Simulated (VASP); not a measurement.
# NaMgF3 (P4mm) in VASP: a series of runs

One crystal, NaMgF3, is run at these levels: LDA; tasks: single point.

Everything below comes from runs of VASP 6.6.1. Logs are shortened: lines on timing, memory, paths and dates and some standing lists are left out, and cuts for length are marked.

## 1. The cell of the first run

It takes space group P4mm (No. 99, tetragonal). Conventional cell: a = 3.951 Å, b = 3.951 Å, c = 3.951 Å, α = 90.00°, β = 90.00°, γ = 90.00°. Na (site symmetry 4mm) is surrounded by 12 F at 2.79 Å. Mg (site symmetry 4mm) has 5 F at 1.75 to 1.99 Å as nearest neighbours. F (site symmetry 4mm) has 1 Mg at 1.75 Å as nearest neighbours. F (site symmetry 2mm) is surrounded by 2 Mg at 1.99 Å.

The cell comes from a database or a generator and needn't be the stable form of this composition.

## 2. Single point, LDA (atom 2 (Mg) moved by (+0.000, -0.225) A along [1 1 0] and z)

INCAR

```
PREC = Accurate
ENCUT = 520
EDIFF = 1E-7
ISMEAR = 0
SIGMA = 0.05
LREAL = False
LASPH = True
NELM = 100
ALGO = Fast
ISIF = 2
LWAVE = False
LCHARG = True
LELF = True
LVHAR = True
NBANDS = 23
```

KPOINTS

```
Automatic mesh
0
Gamma
  6 6 6
```

POSCAR

```
NaMgF3
1.0
    3.9508390000      0.0000000000      0.0000000000
    0.0000000000      3.9508390000      0.0000000000
    0.0000000000      0.0000000000      3.9508390000
Na Mg F
1 1 3
Direct
    0.0000000000      0.0000000000      0.0000000000
    0.5000000000      0.5000000000      0.4430500711
    0.5000000000      0.5000000000      0.0000000000
    0.5000000000      0.0000000000      0.5000000000
    0.0000000000      0.5000000000      0.5000000000
```

Potentials or basis: VASP PAW LDA potentials, release 64 (Na_pv, Mg, F).

The run is started by

```console
$ cat potpaw_LDA.64/Na_pv/POTCAR potpaw_LDA.64/Mg/POTCAR potpaw_LDA.64/F/POTCAR > POTCAR
$ mpirun -np 1 vasp_std > vasp.out
```

OUTCAR:

```text
PREC = Accurate
   ENCUT = 520
   EDIFF = 1E-7
   ISMEAR = 0
   LREAL = False
   LASPH = True
   NELM = 100
   ISIF = 2

 ion  position               nearest neighbor table
   1  0.000  0.000  0.000-
   2  0.500  0.500  0.443-   3 1.75   4 1.99   5 1.99   4 1.99   5 1.99   3 2.20
   3  0.500  0.500  0.000-   2 1.75   2 2.20
   4  0.500  0.000  0.500-   2 1.99   2 1.99
   5  0.000  0.500  0.500-   2 1.99   2 1.99

  LATTYP: Found a simple cubic cell.
 ALAT       =     3.9508390000

  Lattice vectors:

 A1 = (   3.9508390000,   0.0000000000,   0.0000000000)
 A2 = (   0.0000000000,   3.9508390000,   0.0000000000)
 A3 = (   0.0000000000,   0.0000000000,   3.9508390000)

Analysis of symmetry for initial positions (statically):
=====================================================================
 Subroutine PRICEL returns:
 Original cell was already a primitive cell.

 Routine SETGRP: Setting up the symmetry group for a
 simple cubic supercell.

 Subroutine GETGRP returns: Found  8 space group operations
 (whereof  8 operations were pure point group operations)
 out of a pool of 48 trial point group operations.

The static configuration has the point symmetry C_4v.

Analysis of symmetry for dynamics (positions and initial velocities):
=====================================================================
 Subroutine PRICEL returns:
 Original cell was already a primitive cell.

 Routine SETGRP: Setting up the symmetry group for a
 simple cubic supercell.

 Subroutine GETGRP returns: Found  8 space group operations
 (whereof  8 operations were pure point group operations)
 out of a pool of 48 trial point group operations.

The dynamic configuration has the point symmetry C_4v.

 Subroutine INISYM returns: Found  8 space group operations
 (whereof  8 operations are pure point group operations),
 and found     1 'primitive' translations

----------------------------------------------------------------------------------------

                                     Primitive cell

  volume of cell :      61.6692

  direct lattice vectors                    reciprocal lattice vectors
     3.950839000  0.000000000  0.000000000     0.253110795  0.000000000  0.000000000
     0.000000000  3.950839000  0.000000000     0.000000000  0.253110795  0.000000000
     0.000000000  0.000000000  3.950839000     0.000000000  0.000000000  0.253110795

  length of vectors
[... 86 lines left out ...]
   ENCUT  =  520.0 eV  38.22 Ry    6.18 a.u.   7.35  7.35  7.35*2*pi/ulx,y,z
   NELM   =    100;   NELMIN=  2; NELMDL= -5     # of ELM steps
   EDIFF  = 0.1E-06   stopping-criterion for ELM
   LREAL  =      F    real-space projection
   EDIFFG = 0.1E-05   stopping-criterion for IOM
   NSW    =      0    number of steps for IOM
   IBRION =     -1    ionic relax: 0-MD 1-quasi-New 2-CG
   NFREE  =      0    steps in history (QN), initial steepest desc. (CG)
   ISIF   =      2    stress and relaxation
   ISYM   =      2    0-nonsym 1-usesym 2-fastsym
   POTIM  = 0.5000    time-step for ionic-motion
   TEBEG  =    0.0;   TEEND  =   0.0 temperature during run
   PSTRESS=    0.0 pullay stress
   NELECT =      30.0000    total number of electrons
   NUPDOWN=      -1.0000    fix difference up-down
   EMIN   =  10.00;   EMAX   =-10.00  energy-range for DOS
   EFERMI =   0.00;   METHOD = LEGACY
   ISMEAR =     0;   SIGMA  =   0.05  broadening in eV -4-tet -1-fermi 0-gaus
   EFERMI_NEDOS =   21; number of points for ismear=-14 and -15
   IALGO  =     68    algorithm
   IMIX   =      4    mixing-type and parameters
     AMIX     =   0.40;   BMIX     =  1.00
     AMIX_MAG =   1.60;   BMIX_MAG =  1.00
  volume/ion in A,a.u.               =      12.33        83.23
  Fermi-wavevector in a.u.,A,eV,Ry     =   1.287536  2.433090 22.555030  1.657748
  Thomas-Fermi vector in A             =   2.419544
   LORBIT       =      0    0 simple, 1 ext, 2 COOP (PROOUT), +10 PAW based schemes
   GGA     = CA    functional components
   LHFCALC =     F    Hartree Fock is set to
   AEXX    =    0.0000 exact exchange contribution
   IVDW    =     0    specifies the selected vdW correction
   LEPSILON=     F    determine dielectric tensor
   LRPA    =     F    only Hartree local field effects (RPA)
 non-spin polarized calculation
 RMM-DIIS sequential band-by-band and
 Gauss-broadening in eV      SIGMA  =   0.05
  energy-cutoff  :      520.00
  volume of cell :       61.67
 maximum number of plane-waves:      1675
 NGX is ok and might be reduce to    30
   NGX = 15   NGY = 15   NGZ = 15

 number of electron      29.9999968 magnetization

 Free energy of the ion-electron system (eV)
  ---------------------------------------------------
  ext. energy  EPLUGINS =         0.00000000
  ---------------------------------------------------
  free energy    TOTEN  =       -26.30869372 eV

  energy without entropy =      -26.30869372  energy(sigma->0) =      -26.30869372

 E-fermi :  -1.6820     XC(G=0):  -9.8738

 val. band max:       -2.0032420346   @ k =   0.5000   0.5000   0.5000
 cond. band min:       3.5263423277   @ k =   0.0000   0.0000   0.0000
 fundamental gap:      5.5295843623
 Fermi energy:        -1.6819799554

 k-point     1 :       0.0000    0.0000    0.0000
  band No.  band energies     occupation
      1     -22.1441      2.00000
      2     -22.1441      2.00000
      3     -22.1389      2.00000
      4     -21.9532      2.00000
      5     -21.2021      2.00000
      6     -21.0744      2.00000
[... 613 lines left out ...]
     22      14.1243      0.00000
     23      14.5265      0.00000

 [... further k-points ...]
[... 5 lines left out ...]
  --------------------------------------------------------------------------------------
  -------------------------------------------------------------------------------------
  Total       -2.9512977     -2.9512977      0.1582529      0.0000000      0.0000000      0.0000000
  in kB      -76.6753209    -76.6753209      4.1114433      0.0000000      0.0000000      0.0000000
  external PRESSURE =     -49.7463995 kB  Pullay stress =       0.0000000 kB

 VOLUME and BASIS-vectors are now :
 -----------------------------------------------------------------------------
  energy-cutoff  :      520.00
  volume of cell :       61.67
      direct lattice vectors                 reciprocal lattice vectors
     3.950839000  0.000000000  0.000000000     0.253110795  0.000000000  0.000000000
     0.000000000  3.950839000  0.000000000     0.000000000  0.253110795  0.000000000
     0.000000000  0.000000000  3.950839000     0.000000000  0.000000000  0.253110795

 POSITION                                       TOTAL-FORCE (eV/Angst)
 -----------------------------------------------------------------------------------
      0.00000      0.00000      0.00000        -0.000000     -0.000000     -0.219540
      1.97542      1.97542      1.75042        -0.000000     -0.000000      2.999671
      1.97542      1.97542      0.00000        -0.000000      0.000000     -2.327826
      1.97542      0.00000      1.97542         0.000000     -0.000000     -0.226152
      0.00000      1.97542      1.97542        -0.000000     -0.000000     -0.226152
 -----------------------------------------------------------------------------------
    total drift:                                0.000000      0.000000      0.000576

  FREE ENERGIE OF THE ION-ELECTRON SYSTEM (eV)
  ---------------------------------------------------
  free  energy   TOTEN  =       -26.3086937169 eV

  energy  without entropy=      -26.3086937169  energy(sigma->0) =      -26.30869372
```

stdout:

```text
POSCAR found type information on POSCAR NaMgF
 POSCAR found :  3 types and       5 ions
 scaLAPACK will be used
 LDA part: xc-table for (Slater(with rela. corr.)+CA(PZ))
 , standard interpolation
 POSCAR, INCAR and KPOINTS ok, starting setup
 FFT: planning ... GRIDC
 FFT: planning ... GRID_SOFT
 FFT: planning ... GRID
 WAVECAR not read
 entering main loop
WARNING in EDDRMM: call to ZHEGV failed, returncode =   6  3     23
```

Wall time 54 s (1 thread of AMD EPYC 7R13 (Zen 3), shared host); peak memory 0.14 GiB.

Results:

| Property | Result |
| --- | --- |
| Free energy | -26.3087 eV |
| Pressure | -5.0 GPa |
| Largest force | 3.000 eV/Å |
| Band gap on the k mesh | 5.53 eV, indirect (least direct gap 6.02 eV) |

Forces in eV/Å, atoms in the order of the input:
```
Na   0.000  0.000 -0.220
Mg   0.000  0.000  3.000
F    0.000  0.000 -2.328
F    0.000  0.000 -0.226
F    0.000  0.000 -0.226
```

Levels at points of the mesh, in eV from the valence-band top:
```
           k point  band 11  band 12  band 13  band 14  band 15  band 16  band 17  band 18  band 19  band 20
(0.00, 0.00, 0.00)    -0.77    -0.67    -0.53    -0.49    -0.49     5.53    12.61    12.97    13.05    14.80
(0.50, 0.00, 0.00)    -1.07    -1.05    -0.93    -0.68    -0.58     8.49     8.87    14.17    14.29    14.36
(0.00, 0.00, 0.50)    -1.24    -1.24    -0.88    -0.52    -0.52     8.41     8.93    14.12    14.31    14.31
(0.50, 0.50, 0.00)    -1.43    -1.14    -1.03    -1.03    -0.01    10.05    10.63    10.63    12.58    14.74
(0.00, 0.50, 0.50)    -1.23    -1.23    -1.20    -1.03    -0.11    10.00    10.62    10.74    12.43    14.63
(0.50, 0.50, 0.50)    -1.24    -1.13    -0.10    -0.10     0.00     9.81    12.28    12.28    12.38    12.71
```

Caveat: forces of over 1 eV/Å show positions far from the minimum, so gaps and moduli don't describe the material at rest. A k mesh can miss the band edges.

## 3. Single point, LDA (atom 2 (Mg) moved by (-0.450, -0.450) A along [1 1 0] and z)

INCAR

```
SYSTEM = NaMgF3
ALGO = Fast
EDIFF = 1E-7
ENCUT = 520
ISIF = 2
ISMEAR = 0
LASPH = .TRUE.
LCHARG = .FALSE.
LREAL = .FALSE.
LWAVE = .FALSE.
NBANDS = 23
NELM = 100
PREC = Accurate
SIGMA = 0.05
```

KPOINTS

```
k-points
0
G
  6 6 6
  0 0 0
```

Edit POSCAR of step 2 so:

```diff
@@ -9,3 +9,3 @@
     0.0000000000      0.0000000000      0.0000000000
-    0.5000000000      0.5000000000      0.4430500711
+    0.4194606382      0.4194606382      0.3861001423
     0.5000000000      0.5000000000      0.0000000000
```

Potentials or basis: VASP PAW LDA potentials, release 64 (Na_pv, Mg, F).

The run is started by

```console
$ cat potpaw_LDA.64/Na_pv/POTCAR potpaw_LDA.64/Mg/POTCAR potpaw_LDA.64/F/POTCAR > POTCAR
$ mpirun -np 1 vasp_std > vasp.out
```

OUTCAR:

```text
SYSTEM = NaMgF3
   EDIFF = 1E-7
   ENCUT = 520
   ISIF = 2
   ISMEAR = 0
   LASPH = .TRUE.
   LREAL = .FALSE.
   NELM = 100
   PREC = Accurate

 ion  position               nearest neighbor table
   1  0.000  0.000  0.000-   2 2.80   2 3.21   2 3.21
   2  0.419  0.419  0.386-   3 1.59   4 1.75   5 1.75   4 2.36   5 2.36   3 2.47   1 2.80   1 3.21
                             1 3.21
   3  0.500  0.500  0.000-   2 1.59   2 2.47
   4  0.500  0.000  0.500-   2 1.75   2 2.36
   5  0.000  0.500  0.500-   2 1.75   2 2.36

  LATTYP: Found a simple cubic cell.
 ALAT       =     3.9508390000

  Lattice vectors:

 A1 = (   3.9508390000,   0.0000000000,   0.0000000000)
 A2 = (   0.0000000000,   3.9508390000,   0.0000000000)
 A3 = (   0.0000000000,   0.0000000000,   3.9508390000)

Analysis of symmetry for initial positions (statically):
=====================================================================
 Subroutine PRICEL returns:
 Original cell was already a primitive cell.

 Routine SETGRP: Setting up the symmetry group for a
[... 170 lines left out ...]
  ext. energy  EPLUGINS =         0.00000000
  ---------------------------------------------------
  free energy    TOTEN  =       -24.52779750 eV

  energy without entropy =      -24.52779750  energy(sigma->0) =      -24.52779750

 E-fermi :  -1.8239     XC(G=0):  -9.8390

 val. band max:       -2.0366955641   @ k =   0.5000   0.5000   0.5000
 cond. band min:       3.2887326852   @ k =   0.0000   0.0000   0.0000
 fundamental gap:      5.3254282493
 Fermi energy:        -1.8239490162

 k-point     1 :       0.0000    0.0000    0.0000
  band No.  band energies     occupation
      1     -22.4265      2.00000
      2     -22.3896      2.00000
      3     -22.3779      2.00000
      4     -22.0098      2.00000
      5     -21.2648      2.00000
      6     -21.0739      2.00000
[... 613 lines left out ...]
     22      14.1808      0.00000
     23      15.1894      0.00000

 [... further k-points ...]
[... 5 lines left out ...]
  --------------------------------------------------------------------------------------
  -------------------------------------------------------------------------------------
  Total        1.0588948      1.0588948      7.4286921     -0.6456379     -2.5159203     -2.5159204
  in kB       27.5103041     27.5103041    192.9989483    -16.7738053    -65.3641258    -65.3641302
  external PRESSURE =      82.6731855 kB  Pullay stress =       0.0000000 kB

 VOLUME and BASIS-vectors are now :
 -----------------------------------------------------------------------------
  energy-cutoff  :      520.00
  volume of cell :       61.67
      direct lattice vectors                 reciprocal lattice vectors
     3.950839000  0.000000000  0.000000000     0.253110795  0.000000000  0.000000000
     0.000000000  3.950839000  0.000000000     0.000000000  0.253110795  0.000000000
     0.000000000  0.000000000  3.950839000     0.000000000  0.000000000  0.253110795

 POSITION                                       TOTAL-FORCE (eV/Angst)
 -----------------------------------------------------------------------------------
      0.00000      0.00000      0.00000        -0.415997     -0.415997     -0.522137
      1.65722      1.65722      1.52542         1.534072      1.534072      7.093592
      1.97542      1.97542      0.00000         1.003730      1.003730     -6.624246
      1.97542      0.00000      1.97542         0.040504     -2.162308      0.026395
      0.00000      1.97542      1.97542        -2.162308      0.040504      0.026395
 -----------------------------------------------------------------------------------
    total drift:                                0.000333      0.000333      0.000548

  FREE ENERGIE OF THE ION-ELECTRON SYSTEM (eV)
  ---------------------------------------------------
  free  energy   TOTEN  =       -24.5277974989 eV

  energy  without entropy=      -24.5277974989  energy(sigma->0) =      -24.52779750
```

OSZICAR:

```text
N       E                     dE             d eps       ncg     rms          rms(c)
DAV:   1     0.268191163761E+03    0.26819E+03   -0.16010E+04  3167   0.138E+03
DAV:   2    -0.725870888815E+01   -0.27545E+03   -0.25628E+03  3590   0.389E+02
DAV:   3    -0.269555787437E+02   -0.19697E+02   -0.19602E+02  3800   0.104E+02
DAV:   4    -0.272268913390E+02   -0.27131E+00   -0.27125E+00  3394   0.134E+01
DAV:   5    -0.272311084319E+02   -0.42171E-02   -0.42170E-02  3772   0.160E+00    0.920E+00
RMM:   6    -0.246857954809E+02    0.25453E+01   -0.64641E+00  3672   0.155E+01    0.257E+00
RMM:   7    -0.245918601543E+02    0.93935E-01   -0.29991E-01  3973   0.399E+00    0.182E+00
RMM:   8    -0.245331297902E+02    0.58730E-01   -0.11659E-01  3929   0.272E+00    0.454E-01
RMM:   9    -0.245280414384E+02    0.50884E-02   -0.11734E-02  4453   0.953E-01    0.217E-01
RMM:  10    -0.245292037578E+02   -0.11623E-02   -0.19878E-02  4193   0.883E-01    0.259E-01
RMM:  11    -0.245277437527E+02    0.14600E-02   -0.30666E-03  4399   0.455E-01    0.354E-02
RMM:  12    -0.245278064203E+02   -0.62668E-04   -0.89864E-04  4338   0.233E-01    0.234E-02
RMM:  13    -0.245277959637E+02    0.10457E-04   -0.66285E-05  4615   0.806E-02    0.261E-03
RMM:  14    -0.245277974719E+02   -0.15081E-05   -0.16574E-05  4423   0.299E-02    0.318E-03
RMM:  15    -0.245277979235E+02   -0.45161E-06   -0.18884E-06  4516   0.123E-02    0.477E-03
RMM:  16    -0.245277974973E+02    0.42621E-06   -0.21325E-06  3942   0.967E-03    0.671E-04
RMM:  17    -0.245277974989E+02   -0.16894E-08   -0.21624E-07  3291   0.400E-03
   1 F= -.24527797E+02 E0= -.24527797E+02  d E =-.423242E-11
```

It took 1.9 min on 1 thread of AMD EPYC 7R13 (Zen 3), shared host; peak memory 0.17 GiB.

What came out:

| Property | Result |
| --- | --- |
| Free energy | -24.5278 eV |
| Pressure | 8.3 GPa |
| Largest force | 7.418 eV/Å |
| Band gap on the k mesh | 5.33 eV, indirect (least direct gap 5.71 eV) |

Forces in eV/Å, atoms in the order of the input:
```
Na  -0.416 -0.416 -0.522
Mg   1.534  1.534  7.094
F    1.004  1.004 -6.624
F    0.041 -2.162  0.026
F   -2.162  0.041  0.026
```

Caveat: forces of over 1 eV/Å show positions far from the minimum, so gaps and moduli don't describe the material at rest.
